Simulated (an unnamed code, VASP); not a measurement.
**GeS in two plane-wave programs**

Wanted: the spread between two codes on one cell, functional and k mesh.

Calculated with the unnamed code; plane waves, with VASP 6.6.1 beside it; single point at PBEsol.

## Step 1: The structure

It takes space group Pnma (No. 62, orthorhombic). Conventional cell: a = 10.481 Å, b = 3.646 Å, c = 4.299 Å, α = 90.00°, β = 90.00°, γ = 90.00°. Nearest to Ge lie 3 S at 2.45 to 2.46 Å. Nearest to S lie 3 Ge at 2.45 to 2.46 Å. Farther neighbours and most contacts between anions are not listed.

## Step 2: unnamed code: single point, PBEsol

The unnamed code runs on its default PAW (the set named soft_2) files.

A single point gives forces, pressure and levels at one fixed geometry, so differences don't come from the geometry; what else differs is listed under the comparison.

The input, input.yaml:

```yaml
crystal:
  lattice:
    - [10.481, 0.0, 0.0]
    - [0.0, 3.646, 0.0]
    - [0.0, 0.0, 4.299]
  atoms:
    - { symbol: Ge, position: [0.12127965, 0.25, 0.1254963] }
    - { symbol: Ge, position: [0.37872035, 0.75, 0.6254963] }
    - { symbol: Ge, position: [0.62127965, 0.25, 0.3745037] }
    - { symbol: Ge, position: [0.87872035, 0.75, 0.8745037] }
    - { symbol: S, position: [0.84996049, 0.25, 0.50021515] }
    - { symbol: S, position: [0.65003951, 0.75, 0.00021515] }
    - { symbol: S, position: [0.34996049, 0.25, 0.99978485] }
    - { symbol: S, position: [0.15003951, 0.75, 0.49978485] }
hamiltonian:
  xc: pbesol
  pseudopotentials: { kind: paw }
kpoints:
  mp_grid: { grid: [2, 6, 5] }
scf:
  occupations: { method: gaussian, width: 0.01 }
  n_extra_bands: 6
output:
  forces: true
  stress: true
  eigenvalues: true
```

On the command line:

```
> dft run input.yaml --threads 4 --pin off --max-ram 9216MiB --backend cpu --events-out ev --progress --plain --runs-dir out
```

Numbers of over 12 decimals in the logs are rounded to 6 here.

What it wrote:

```text
scf.n_extra_bands = 6 over 40 filled bands (N_el = 80.0): the run solves 46 bands
Engine: dft, x86_64-unknown-linux-gnu
Pseudopotentials: kind: paw
Pseudopotential: Ge, paw, valence charge 14, recommended cutoff 420 eV (normal), Ge.paw
Pseudopotential: S, paw, valence charge 6, recommended cutoff 420 eV (normal), S.paw
Functional definition: PBEsol
  exchange = pbesol_x
  correlation = pbesol_c
Crystal: 8 atoms, lattice volume = 164.281 Å³
Basis set: ecut = 420 eV, 3225 PW (Γ), exchange–correlation on 144×50×60 points (8 copies of the dense FFT grid, shifted against one another)
Bands: 46, of which v1, the nominal top of the filled ones, is band 40 counted from 1 (39 counted from 0)
Symmetry: 8 space group operations
Space group: Pnma (ITA 62), of the structure as read, at distance tolerance 5.5e-5 Å
k-points: 24 of 60
Non-local potential: Ge, projectors of the file, l = 0: 2, l = 1: 2, l = 2: 3, l = 3: 1
Non-local potential: S, projectors of the file, l = 0: 2, l = 1: 2, l = 2: 2
PAW form: soft (Blöchl's): semilocal exchange-correlation on the pseudo side does not see the compensation charge
PAW frozen core: Ge, regenerated for the run's functional, and the local potential with it (the file was generated under x = pbe(κ = 0.804, μ = 0.219515), c = pbe(β = 0.066725))
PAW frozen core: S, regenerated for the run's functional, and the local potential with it (the file was generated under x = pbe(κ = 0.804, μ = 0.219515), c = pbe(β = 0.066725))
PAW one-centre angular grid: Ge, 590 points (default); XC on 64 Gauss nodes
PAW one-centre angular grid: S, 110 points (default); XC on 64 Gauss nodes
Initial density: superposition of atomic densities (neutral atoms: chi_scale 0, normalization atom), corrected by the library's trained network
Initial wavefunctions: pseudopotential atomic-orbital guess
Functional: x = pbesol(κ = 0.804, μ = 0.123457), c = pbesol(β = 0.046)
SCF iter   1: F=—  HF=-20555.979581 eV  |F-HF|=—  |Δ(HF+E_count)|=         —  Δρ=5.23e-3  dr2=8.43e-2  ethr=1.77e-3  ⟨swp⟩=6.6  Hψ=4215  notcnv=0
preconditioner: auto → Resta (q_TF=auto, 2.420 Å⁻¹)  ε∞=3.1  [insulator: Δε(μ)=0.954 eV  Ē_g=17.783 eV  σ=0.010 eV  W_gap=1.00  n_scr=44 (ndim 8)  ℏωp=25.9 eV  f_vac=0.000  D(μ)=0.00/eV (n_scr^D=0)  ε∞_Penn≈3.1]
SCF iter   2: F=—  HF=-20555.955947 eV  |F-HF|=—  |Δ(HF+E_count)|=   2.36e-2  Δρ=1.49e-3  dr2=4.12e-3  ethr=1.05e-4  ⟨swp⟩=2.1  Hψ=1644  notcnv=0  defer=44
SCF iter   3: F=—  HF=-20555.955447 eV  |F-HF|=—  |Δ(HF+E_count)|=   5.00e-4  Δρ=6.32e-4  dr2=5.58e-4  ethr=5.14e-6  ⟨swp⟩=3.0  Hψ=2102  notcnv=0  defer=44
SCF iter   4: F=—  HF=-20555.955515 eV  |F-HF|=—  |Δ(HF+E_count)|=   6.71e-5  Δρ=2.02e-4  dr2=6.08e-5  ethr=6.98e-7  ⟨swp⟩=2.6  Hψ=1959  notcnv=0  defer=44
SCF iter   5: F=—  HF=-20555.955593 eV  |F-HF|=—  |Δ(HF+E_count)|=   7.84e-5  Δρ=4.37e-5  dr2=2.43e-6  ethr=7.60e-8  ⟨swp⟩=2.0  Hψ=2020  notcnv=0  defer=44
SCF iter   6: F=—  HF=-20555.955595 eV  |F-HF|=—  |Δ(HF+E_count)|=   2.31e-6  Δρ=1.19e-5  dr2=1.44e-7  ethr=3.03e-9  ⟨swp⟩=2.0  Hψ=1491  notcnv=0  defer=44
SCF iter   7: F=-20555.955595 eV  HF=-20555.955595 eV  |F-HF|=1.69e-9  |Δ(HF+E_count)|=   1.93e-7  Δρ=1.49e-6  dr2=3.28e-9  ethr=1.25e-10  ⟨swp⟩=8.9  Hψ=4204  notcnv=0
SCF 1 converged in 7 iterations: F = -20555.955595 eV  dr2 = 3.28e-9
  greatest PAW one-centre occupation: 0.998 electrons in one spin orbital (limit 2), on the Ge atom at site 3 (counted from 0), in its partial waves of l = 2
SCF converged after 7 iterations
Free energy (F): -20555.955595 eV
Harris-Foulkes:  -20555.955595 eV  (|F-HF|=1.69e-9)
Internal energy: -20555.955595 eV  (E = F + TS)
E sigma→0 (E₀):  -20555.955595 eV
Fermi energy:    7.959880 eV
--- Per-component energies (eV) ---
  E_band       = -607.258794
  E_kinetic    = 862.697023
  E_local      = -10248.153854  (includes V_loc(G=0)·N_el)
  E_nonlocal   = 1779.092742
  E_hartree    = 4421.130144
  E_xc         = -682.368316
  E_vxc        = -605.056265  (∫ρ·V_xc dr)
  E_paw        = -10234.307124  (= ΣΔE_a)
  E_vpaw       = -1238.096835  (= ΣTr[D̂ρ^β])
  E_aug_tail   = 0.001313  (compensation charges beyond the density's cutoff)
  E_ewald      = -6457.967066
  E_core_change = 3.919542  (= ΣΔE_core)
  E_smearing   = -0.000000  (= −TS)
  E_closure    = -0.000000  (closes the sum)
  Σ components = -20555.955595   (vs F -20555.955595, Δ=0.00e0)
--- Forces (eV/Å), atoms counted from 1 ---
  atom   1  Ge     0.05927645    -0.00000000     0.05232256
  atom   2  Ge    -0.05927645    -0.00000000     0.05232256
  atom   3  Ge     0.05927645     0.00000000    -0.05232256
  atom   4  Ge    -0.05927645     0.00000000    -0.05232256
  atom   5  S     -0.02795394    -0.00000000     0.04692576
  atom   6  S      0.02795394    -0.00000000     0.04692576
  atom   7  S     -0.02795394     0.00000000    -0.04692576
  atom   8  S      0.02795394     0.00000000    -0.04692576
  max |Σ_I F_I| component: 1.04e-17 eV/Å
--- Stress (GPa, compression-positive) ---
       -1.534841       0.000000       0.000000
        0.000000      -1.131225      -0.000000
        0.000000      -0.000000      -1.658784
  P = ⅓ Tr σ = -1.4416 GPa (-14.416 kbar)
--- Band table (eV; the first three rows and the last of 24) ---
  k-point 0: bands = [... 36 lower, 5.8791, 6.5694, 6.5916, 7.4463, 8.4735, 10.0180, 10.2364, 10.4859, ... 2 higher]
  k-point 1: bands = [... 36 lower, 5.9849, 6.0620, 7.1744, 7.2925, 8.6975, 9.5854, 10.1483, 10.2766, ... 2 higher]
  k-point 2: bands = [... 36 lower, 6.0619, 7.0280, 7.1518, 7.3463, 8.8816, 9.5435, 9.6275, 9.7109, ... 2 higher]
  k-point 23: bands = [... 36 lower, 5.9805, 5.9805, 5.9805, 5.9805, 10.2834, 10.2834, 10.2834, 10.2834, ... 2 higher]
```

Elapsed: 2.1 s, on 4 threads of Intel Xeon 6975P-C (Granite Rapids), shared host; peak memory 0.6 GiB.

The run ends at a pressure of -1.44 GPa, with forces up to 0.079 eV/Å.

## Step 3: VASP: single point, PBEsol

The same cell, functional, mesh and smearing now go to VASP, with its own data sets and cutoff.

Lines of VASP's logs that name or quote its potential files are left out.

The input, INCAR:

```
SYSTEM = GeS
PREC = Accurate
ENCUT = 410
EDIFF = 1E-07
NELM = 100
ISMEAR = 0
SIGMA = 0.01
LREAL = .FALSE.
ALGO = Normal
GGA = PS
NBANDS = 49
LORBIT = 11
LWAVE = .FALSE.
LCHARG = .FALSE.
KPAR = 4
```

The input, POSCAR:

```
GeS
1.0
   10.4810000000      0.0000000000      0.0000000000
    0.0000000000      3.6460000000      0.0000000000
    0.0000000000      0.0000000000      4.2990000000
Ge S
4 4
Direct
    0.1212796500      0.2500000000      0.1254963000
    0.3787203500      0.7500000000      0.6254963000
    0.6212796500      0.2500000000      0.3745037000
    0.8787203500      0.7500000000      0.8745037000
    0.8499604900      0.2500000000      0.5002151500
    0.6500395100      0.7500000000      0.0002151500
    0.3499604900      0.2500000000      0.9997848500
    0.1500395100      0.7500000000      0.4997848500
```

The input, KPOINTS:

```
Automatic mesh
0
Gamma
2 6 5
0 0 0
```

PAW data sets: Ge_d and S (PBE family, release 64).

On the command line:

```
> mpirun -np 4 vasp_std
```

What it wrote:

```text
[banner, memory and clock lines left out]
running    4 mpi-ranks, on    1 nodes
 distrk:  each k-point on    1 cores,    4 groups
 distr:  one band on    1 cores,    1 groups

 POSCAR found type information on POSCAR GeS
 POSCAR found :  2 types and       8 ions
|                                                                             |
|               ----> ADVICE to this user running VASP <----                  |
|                                                                             |
|     You enforced a specific xc type in the INCAR file but a different       |
|     [... a line on the potential file left out ...]
|     I HOPE YOU KNOW WHAT YOU ARE DOING!                                     |
|                                                                             |

 LDA part: xc-table for (Slater+PW92), standard interpolation
 POSCAR, INCAR and KPOINTS ok, starting setup
 FFT: planning ... GRIDC
 FFT: planning ... GRID_SOFT
 FFT: planning ... GRID
 WAVECAR not read
 entering main loop
       N       E                     dE             d eps       ncg     rms          rms(c)
DAV:   1     0.858269146588E+03    0.85827E+03   -0.31810E+04  2921   0.326E+03
DAV:   2     0.130490672157E+03   -0.72778E+03   -0.69646E+03  2360   0.886E+02
DAV:   3    -0.276929173722E+02   -0.15818E+03   -0.15162E+03  2766   0.216E+02
DAV:   4    -0.398841414016E+02   -0.12191E+02   -0.12027E+02  2847   0.675E+01
DAV:   5    -0.402766430590E+02   -0.39250E+00   -0.39141E+00  2749   0.127E+01    0.127E+01
DAV:   6    -0.396449332858E+02    0.63171E+00   -0.12480E+00  3313   0.659E+00    0.813E+00
DAV:   7    -0.396135611235E+02    0.31372E-01   -0.53756E-01  3039   0.291E+00    0.132E+00
DAV:   8    -0.396032825156E+02    0.10279E-01   -0.66395E-02  3229   0.189E+00    0.420E-01
DAV:   9    -0.396035059388E+02   -0.22342E-03   -0.75533E-03  2724   0.441E-01    0.155E-01
DAV:  10    -0.396035572552E+02   -0.51316E-04   -0.60023E-04  3204   0.129E-01    0.622E-02
DAV:  11    -0.396035764712E+02   -0.19216E-04   -0.60182E-05  3218   0.516E-02    0.192E-02
DAV:  12    -0.396035757996E+02    0.67164E-06   -0.12950E-05  3013   0.176E-02    0.731E-03
DAV:  13    -0.396035761914E+02   -0.39183E-06   -0.22585E-06  2834   0.885E-03    0.258E-03
DAV:  14    -0.396035760787E+02    0.11271E-06   -0.29248E-07  2204   0.440E-03    0.156E-03
DAV:  15    -0.396035760378E+02    0.40951E-07   -0.94878E-08  1630   0.155E-03
   1 F= -.39603576E+02 E0= -.39603576E+02  d E =-.232781E-17
```

Parts of OUTCAR (step 3):

```text
ion  position               nearest neighbor table
   1  0.121  0.250  0.125-   8 2.45   8 2.45   7 2.46
   2  0.379  0.750  0.625-   7 2.45   7 2.45   8 2.46
   3  0.621  0.250  0.375-   6 2.45   6 2.45   5 2.46
   4  0.879  0.750  0.875-   5 2.45   5 2.45   6 2.46
   5  0.850  0.250  0.500-   4 2.45   4 2.45   3 2.46
   6  0.650  0.750  0.000-   3 2.45   3 2.45   4 2.46
   7  0.350  0.250  1.000-   2 2.45   2 2.45   1 2.46
   8  0.150  0.750  0.500-   1 2.45   1 2.45   2 2.46

  LATTYP: Found a simple orthorhombic cell.
 ALAT       =     3.6460000000
 B/A-ratio  =     1.1791003840
 C/A-ratio  =     2.8746571585

 Subroutine GETGRP returns: Found  8 space group operations
 (whereof  2 operations were pure point group operations)

The static configuration has the point symmetry S_2 .
 The point group associated with its full space group is D_2h.

 Found     24 irreducible k-points:

   k-points           NKPTS =     24   k-points in BZ     NKDIM =     24   number of bands    NBANDS=     49

   dimension x,y,z NGX =    70 NGY =   24 NGZ =   28
   dimension x,y,z NGXF=   140 NGYF=   48 NGZF=   56

   ENCUT  =  410.0 eV  30.13 Ry    5.49 a.u.  17.30  6.02  7.10*2*pi/ulx,y,z

   NELECT =      80.0000    total number of electrons

 k-points in reciprocal lattice and weights: Automatic mesh
   0.00000000  0.00000000  0.00000000       0.017
   0.50000000  0.00000000  0.00000000       0.017
   0.00000000  0.16666667  0.00000000       0.033
   0.50000000  0.16666667  0.00000000       0.033
   0.00000000  0.33333333  0.00000000       0.033
   0.50000000  0.33333333  0.00000000       0.033
   0.00000000  0.50000000  0.00000000       0.017
   0.50000000  0.50000000  0.00000000       0.017
   0.00000000  0.00000000  0.20000000       0.033
[...]
0.00000000  0.50000000  0.40000000       0.033
   0.50000000  0.50000000  0.40000000       0.033

 average (electrostatic) potential at core
       1 -73.8585       2 -73.8585       3 -73.8585       4 -73.8585       5 -86.6133
       6 -86.6133       7 -86.6133       8 -86.6133

 E-fermi :   4.9234

 k-point     1 :       0.0000    0.0000    0.0000
  band No.  band energies     occupation
    ...
     36       2.8010      2.00000
     37       3.2935      2.00000
     38       3.9951      2.00000
     39       4.0122      2.00000
     40       4.8674      2.00000
     41       5.8918      0.00000
     42       7.4470      0.00000
     43       7.6629      0.00000
     44       7.9050      0.00000
     45       8.0248      0.00000
    ...

 k-point     2 :       0.5000    0.0000    0.0000
  band No.  band energies     occupation
    ...
     36       2.7316      2.00000
     37       3.0428      2.00000
     38       3.0428      2.00000
     39       4.5007      2.00000
     40       4.5007      2.00000
     41       7.2703      0.00000
     42       7.2703      0.00000
     43       7.4905      0.00000
     44       7.4905      0.00000
     45       8.7656      0.00000
    ...

 k-point     3 :       0.0000    0.1667    0.0000
  band No.  band energies     occupation
    ...
     36       2.7704      2.00000
     37       2.9479      2.00000
     38       4.0709      2.00000
     39       4.3627      2.00000
     40       4.6426      2.00000
     41       6.1179      0.00000
     42       7.1056      0.00000
     43       7.7514      0.00000
     44       7.9640      0.00000
     45       8.3980      0.00000
    ...

  Total       -1.7885506     -1.4042417     -1.8977395      0.0000000      0.0000000      0.0000000
  in kB      -17.4431531    -13.6951130    -18.5080361      0.0000000      0.0000000      0.0000000
  external PRESSURE =     -16.5487674 kB  Pullay stress =       0.0000000 kB

  energy-cutoff  :      410.00
  volume of cell :      164.28
      direct lattice vectors                 reciprocal lattice vectors
    10.481000000  0.000000000  0.000000000     0.095410743  0.000000000  0.000000000
     0.000000000  3.646000000  0.000000000     0.000000000  0.274273176  0.000000000
     0.000000000  0.000000000  4.299000000     0.000000000  0.000000000  0.232612235

 POSITION                                       TOTAL-FORCE (eV/Angst)
 -----------------------------------------------------------------------------------
      1.27113      0.91150      0.53951         0.057421      0.000000      0.048107
      3.96937      2.73450      2.68901        -0.057421      0.000000      0.048107
      6.51163      0.91150      1.60999         0.057421     -0.000000     -0.048107
      9.20987      2.73450      3.75949        -0.057421     -0.000000     -0.048107
      8.90844      0.91150      2.15042        -0.026320     -0.000000      0.044645
      6.81306      2.73450      0.00092         0.026320     -0.000000      0.044645
      3.66794      0.91150      4.29808        -0.026320     -0.000000     -0.044645
      1.57256      2.73450      2.14858         0.026320     -0.000000     -0.044645
 -----------------------------------------------------------------------------------
    total drift:                               -0.000000      0.000000     -0.000000

  FREE ENERGIE OF THE ION-ELECTRON SYSTEM (eV)
  ---------------------------------------------------
  free  energy   TOTEN  =       -39.6035760378 eV

  energy  without entropy=      -39.6035760378  energy(sigma->0) =      -39.60357604

 total charge
# of ion       s       p       d       tot
------------------------------------------
    1        1.305   0.803  10.041  12.149
    2        1.305   0.803  10.041  12.149
    3        1.305   0.803  10.041  12.149
    4        1.305   0.803  10.041  12.149
    5        1.349   2.314   0.000   3.663
    6        1.349   2.314   0.000   3.663
    7        1.349   2.314   0.000   3.663
    8        1.349   2.314   0.000   3.663
--------------------------------------------------
tot         10.616  12.470  40.162  63.248

[... 3 further parts left out ...]
```

The run ends at a pressure of -1.65 GPa, with forces up to 0.075 eV/Å.

## Step 4: Differences

Known differences besides the potentials themselves: the cutoff is 420 eV in the unnamed code and 410 eV in VASP; the unnamed code makes its cores anew for this functional, VASP keeps those of its PBE data sets; VASP leaves aspherical gradient terms in its spheres out (LASPH is not set), the unnamed code keeps them. Total energies have different zeros and are not compared.

Compared:

| quantity | unnamed code | VASP | difference |
| --- | --- | --- | --- |
| pressure (GPa) | -1.44 | -1.65 | +0.21 |
| gap on the k mesh (eV) | 1.027 | 1.024 | +0.003 |

Forces (eV/Å; atoms numbered as in POSCAR):

| atom | unnamed code x, y, z | VASP x, y, z |
| --- | --- | --- |
| Ge1 | 0.059, 0.000, 0.052 | 0.057, 0.000, 0.048 |
| Ge2 | -0.059, 0.000, 0.052 | -0.057, 0.000, 0.048 |
| Ge3 | 0.059, 0.000, -0.052 | 0.057, 0.000, -0.048 |
| Ge4 | -0.059, 0.000, -0.052 | -0.057, 0.000, -0.048 |
| S5 | -0.028, 0.000, 0.047 | -0.026, 0.000, 0.045 |
| S6 | 0.028, 0.000, 0.047 | 0.026, 0.000, 0.045 |
| S7 | -0.028, 0.000, -0.047 | -0.026, 0.000, -0.045 |
| S8 | 0.028, 0.000, -0.047 | 0.026, 0.000, -0.045 |

The forces differ by 2.2 meV/Å r.m.s., which is 5.9 % of the r.m.s. force of 0.04 eV/Å (both taken over all components). A gap on the mesh is an upper bound, since the band edges may lie between its points.

## Step 5: What came out

```yaml
r_m_s_force_difference_single_point_pbesol: 2.2 meV/Å
```

The r.m.s. force difference is 2.2 meV/Å (single point, PBEsol), within the 12 meV/Å picked in this series as the mark of a large difference. 1 further run of this series is not shown here. How closely two codes agree says nothing of how well the functional describes the real material.

[Lines on the potential files, build, host, timing and source positions are cut from VASP's logs without a mark.]

[Logs are printed without paths, hosts, clocks, repeated set-up lines and the standing remarks that a program may print on its own settings, such as how far it seeks lower states.]

[Hosts, paths, dates, database ids (printed as entryN), source tags and the programs' standing remarks are cut or masked in the printed files.]
